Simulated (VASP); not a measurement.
# Dynamics of SiMo3 at finite temperature, part 5 of 5

Wanted: temperature and structure of SiMo3 along a short trajectory. The start is a cell from a database of measured crystal structures.

VASP 6.6.1; PBE; plane waves and PAW (Mo, Si).

So far. Step 2 (Relax the host): The run ended after 3 ionic steps, 0.000 eV below its first step, once forces and stress met EDIFFG = -0.02.

**4. Molecular dynamics, ensemble nve, n steps 120 (continued)**

From OUTCAR (step 4):

```text
 Found      8 irreducible k-points:

   NELECT =     176.0000    total number of electrons

 E-fermi :   8.1065

 k-point     1 :       0.0000    0.0000    0.0000
  band No.  band energies     occupation
    ...
     91       7.9259      1.70303
     92       8.0163      1.41039
     93       8.0954      1.05382
     94       8.1479      0.80229
     95       8.2045      0.55874
     96       8.3989      0.11169
     97       8.5293      0.03295
     98       8.5750      0.02132
     99       8.9409      0.00063
    100       9.0658      0.00019
    ...

 k-point     2 :       0.5000    0.0000    0.0000
  band No.  band energies     occupation
    ...
     86       7.8810      1.79712
     87       8.0374      1.32224
     88       8.0929      1.06576
     89       8.1547      0.77105
     90       8.1881      0.62479
     91       8.3892      0.12199
     92       8.5726      0.02181
     93       8.7208      0.00525
     94       8.9829      0.00042
     95       9.0729      0.00017
    ...

  Total       13.2846217     13.0867005     12.7461435     -0.3573538     -0.1747504     -0.3849091
  in kB       45.6314346     44.9515936     43.7818121     -1.2274770     -0.6002514     -1.3221269
  external PRESSURE =      44.7882801 kB  Pullay stress =       0.0000000 kB

 POSITION                                       TOTAL-FORCE (eV/Angst)
 -----------------------------------------------------------------------------------
     -0.20036      2.36696      1.20672         0.731686      0.461023      1.269669
     -0.07083      2.47602      6.22766        -1.487089     -1.373443     -1.439251
     -0.14691      7.44864      1.34178         0.027615     -1.061418      0.055362
      5.01919      2.39955      1.42762        -2.911565     -0.523650     -1.733708
      0.01208      2.27691      3.87414        -1.421091      1.084362     -1.697060
      4.60930     -2.59203      3.58638         1.384176      0.566608      3.082519
      4.73314      2.54501     -1.10322         0.752438     -1.955322     -0.523775
      4.66860      2.56793      3.72083         0.171187     -1.671851      1.414299
      2.43435      1.12048     -0.00578        -0.784153      0.480534      0.903038
      2.33915      1.17448      5.10478        -0.130134      0.752448     -1.564115
      2.14989      6.01797      0.03084         1.358372      0.534970      0.581965
      7.19357      1.18864      0.35578        -0.067333     -0.342703     -2.674526
      3.54508     -0.14551      2.64038        -0.443157      1.180778     -1.567295
     -1.27935      4.93420      2.55891        -0.928663     -1.077049      0.083604
      3.46359      4.73257      2.41896         1.042683      0.919959      1.274830
      3.56555      4.94608     -2.39662        -0.620428     -0.804497      1.299310
      2.28299      3.51885      0.12172         0.075781      1.213841     -1.569406
      2.22369      3.61982      5.13001         1.652612      0.521534     -1.486001
     -2.69794      3.62481      4.96365         1.745656     -0.955538      0.613739
      2.33787     -1.18273      4.88918        -0.261243     -1.347454      1.120546
      1.11859      0.06585      2.64467        -0.199069     -0.940474     -0.927974
      1.04221     -0.02902      7.36495         0.949284      0.158758      0.426381
      1.11247      4.69246      2.53263        -1.053358      0.843071      0.420115
      5.90287     -0.01493      2.63759         1.195577     -0.321261      0.188671
      2.35241      2.33577      2.34321        -0.247087     -0.291101      1.506036
      2.30626      2.37908      7.36544         0.333447      0.546623      1.441797
      2.27662      7.05043      2.60521        -0.732541      1.300588     -0.595939
     -2.52315      2.52502      2.56496         0.910202     -0.071576      0.847270
      4.84446      4.91888     -4.81534        -0.789908     -0.163134      0.026068
      4.71067      4.67434      0.14082        -0.148208      1.796802     -0.301081
      4.67050     -0.02304      5.02770         0.978003      0.005006      0.053557
      4.85073     -0.06176      0.14898        -1.082530      0.534477     -0.527737
 -----------------------------------------------------------------------------------
    total drift:                                0.001161      0.000907      0.000911

  FREE ENERGIE OF THE ION-ELECTRON SYSTEM (eV)
  ---------------------------------------------------
  free  energy   TOTEN  =      -312.4309682798 eV

  energy  without entropy=     -311.7964166839  energy(sigma->0) =     -312.11369248

[... 5 parts as in an earlier step ...]

[... 6 further parts left out ...]
```

Rows from the run:

| time (fs) | T (K) | potential (meV/atom) | conserved (meV/atom) |
| --- | --- | --- | --- |
| 2.0 | 994 | 0.0 | 0.00 |
| 18.0 | 795 | 24.9 | 0.00 |
| 34.0 | 1009 | -2.0 | -0.10 |
| 50.0 | 1093 | -12.5 | -0.11 |
| 66.0 | 1083 | -11.3 | -0.11 |
| 82.0 | 1218 | -28.3 | -0.22 |
| 98.0 | 1086 | -11.9 | -0.27 |
| 114.0 | 857 | 16.9 | -0.26 |
| 128.0 | 942 | 6.1 | -0.35 |
| 144.0 | 1075 | -10.7 | -0.45 |
| 160.0 | 1059 | -8.7 | -0.47 |
| 176.0 | 1124 | -16.8 | -0.54 |
| 192.0 | 1136 | -18.5 | -0.62 |
| 208.0 | 1001 | -1.5 | -0.62 |
| 224.0 | 1036 | -6.0 | -0.73 |
| 240.0 | 981 | 0.8 | -0.78 |

Mean square displacement at the end: Mo 0.036 Å², Si 0.067 Å².

Positions (Å) and forces (eV/Å) at 240.0 fs:

```xyz
32
Lattice="-4.886 4.886 4.886 4.886 -4.886 4.886 4.886 4.886 -4.886" Properties=species:S:1:pos:R:3:forces:R:3 pbc="T T T"
Mo   -0.200    2.367    1.207    0.732    0.461    1.270
Mo   -0.071    2.476    6.228   -1.487   -1.373   -1.439
Mo   -0.147    7.449    1.342    0.028   -1.061    0.055
Mo    5.019    2.400    1.428   -2.912   -0.524   -1.734
Mo    0.012    2.277    3.874   -1.421    1.084   -1.697
Mo    4.609   -2.592    3.586    1.384    0.567    3.083
Mo    4.733    2.545   -1.103    0.752   -1.955   -0.524
Mo    4.669    2.568    3.721    0.171   -1.672    1.414
Mo    2.434    1.120   -0.006   -0.784    0.481    0.903
Mo    2.339    1.174    5.105   -0.130    0.752   -1.564
Mo    2.150    6.018    0.031    1.358    0.535    0.582
Mo    7.194    1.189    0.356   -0.067   -0.343   -2.675
Mo    3.545   -0.146    2.640   -0.443    1.181   -1.567
Mo   -1.279    4.934    2.559   -0.929   -1.077    0.084
Mo    3.464    4.733    2.419    1.043    0.920    1.275
Mo    3.566    4.946   -2.397   -0.620   -0.804    1.299
Mo    2.283    3.519    0.122    0.076    1.214   -1.569
Mo    2.224    3.620    5.130    1.653    0.522   -1.486
Mo   -2.698    3.625    4.964    1.746   -0.956    0.614
Mo    2.338   -1.183    4.889   -0.261   -1.347    1.121
Mo    1.119    0.066    2.645   -0.199   -0.940   -0.928
Mo    1.042   -0.029    7.365    0.949    0.159    0.426
Mo    1.112    4.692    2.533   -1.053    0.843    0.420
Mo    5.903   -0.015    2.638    1.196   -0.321    0.189
Si    2.352    2.336    2.343   -0.247   -0.291    1.506
Si    2.306    2.379    7.365    0.333    0.547    1.442
Si    2.277    7.050    2.605   -0.733    1.301   -0.596
Si   -2.523    2.525    2.565    0.910   -0.072    0.847
Si    4.844    4.919   -4.815   -0.790   -0.163    0.026
Si    4.711    4.674    0.141   -0.148    1.797   -0.301
Si    4.671   -0.023    5.028    0.978    0.005    0.054
Si    4.851   -0.062    0.149   -1.083    0.534   -0.528
```

Numbers from this step:

- electronic cycles: 501
- mean temperature over the second half: 1051 K
- mean potential energy over the second half: -9.772 eV/atom
- drift of conserved energy: -3.701 meV/atom/ps

Second half of the stage. The pair distribution g(r) by r; read off at these points:

| r (Å) | Mo-Mo | Mo-Si | Si-Si |
| --- | --- | --- | --- |
| 0.04 | 0 | 0 | 0 |
| 0.30 | 0 | 0 | 0 |
| 0.64 | 0 | 0 | 0 |
| 0.90 | 0 | 0 | 0 |
| 1.16 | 0 | 0 | 0 |
| 1.41 | 0 | 0 | 0 |
| 1.76 | 0 | 0 | 0 |
| 2.01 | 0 | 0 | 0 |
| 2.27 | 0.359 | 0 | 0 |
| 2.36 | 1.81 | 0.027 | 0 |
| 2.61 | 0.477 | 5.63 | 0 |
| 2.87 | 3.09 | 3.85 | 0 |
| 2.96 | 4.16 | 1.62 | 0 |
| 3.13 | 2.31 | 0.031 | 0 |
| 3.39 | 0.009 | 0 | 0 |
| 3.73 | 0 | 0 | 0 |
| 3.99 | 0 | 0 | 1.82 |
| 4.24 | 0.045 | 1.37 | 4.76 |
| 4.59 | 4.19 | 1.08 | 0.965 |
| 4.84 | 1.46 | 0 | 3.10 |
| 5.10 | 0.251 | 0.012 | 1.16 |
| 5.36 | 0.894 | 0.885 | 0 |
| 5.61 | 1.49 | 3.21 | 0 |
| 5.70 | 1.38 | 2.48 | 0 |
| 5.96 | 0.179 | 0.163 | 0 |

Beyond half the shortest lattice vector, 4.2 Å, g(r) counts periodic images.

From every step, with the plain mean of all displacements taken off; figures from the saved frames alone differ a little. Mean square displacement against time:

| time (fs) | Mo (Å²) | Si (Å²) |
| --- | --- | --- |
| 10 | 0.0023 | 0.007 |
| 20 | 0.0078 | 0.0242 |
| 30 | 0.0155 | 0.0473 |
| 40 | 0.025 | 0.0731 |
| 50 | 0.0358 | 0.094 |
| 60 | 0.0471 | 0.0982 |
| 70 | 0.0576 | 0.0818 |
| 80 | 0.0665 | 0.0571 |
| 90 | 0.0729 | 0.0424 |
| 100 | 0.0765 | 0.0439 |
| 110 | 0.0766 | 0.053 |
| 120 | 0.0731 | 0.062 |
| 130 | 0.0662 | 0.0716 |
| 140 | 0.0571 | 0.0827 |
| 150 | 0.0473 | 0.0884 |
| 160 | 0.0383 | 0.0781 |
| 170 | 0.0305 | 0.0538 |
| 180 | 0.024 | 0.0321 |
| 190 | 0.0194 | 0.0268 |
| 200 | 0.0179 | 0.0348 |
| 210 | 0.0202 | 0.0422 |
| 220 | 0.0254 | 0.0438 |
| 230 | 0.0318 | 0.0509 |

**5. Outcome**

* stage 1 (langevin, 1200 to 1200 K): mean temperature over the second half 963 K
* stage 2 (nve, from 994 K): mean temperature over the second half 1051 K

What this shows: Over the second half of the last stage the temperature averages 1051 K (no thermostat; its first frame stands at 994 K). The stage lasts 238 fs, and over its second half the mean square displacements average 0.036 Å² for Mo and 0.056 Å² for Si. In the last stage all atoms vibrate about fixed places. The run is short and the cell small, so averages carry sampling noise and a crystal can overheat past its melting point. Pair distances beyond half the cell's width count periodic images.

Measured cost of the runs behind these results (VASP, PBE, SiMo3), all on 4 MPI ranks of AMD EPYC 9R45 (Zen 5), shared host:

| run | atoms | k-mesh | cutoff | wall time |
| --- | --- | --- | --- | --- |
| cell relaxation | 8 | 5×5×5 | 350 eV | 9.8 s |
| dynamics of 90 steps | 32 | 2×2×2 | 220 eV | 15 min |
| dynamics of 120 steps | 32 | 2×2×2 | 220 eV | 18 min |

[Lines on the potential files, build, host, timing and source positions are cut from VASP's logs without a mark.]

[Logs are printed without paths, hosts, clocks, repeated set-up lines and the standing remarks that a program may print on its own settings, such as how far it seeks lower states.]

[Hosts, paths, dates, database ids (printed as entryN), source tags and the programs' standing remarks are cut or masked in the printed files.]

[Runs that stopped without an error message from VASP are left out.]
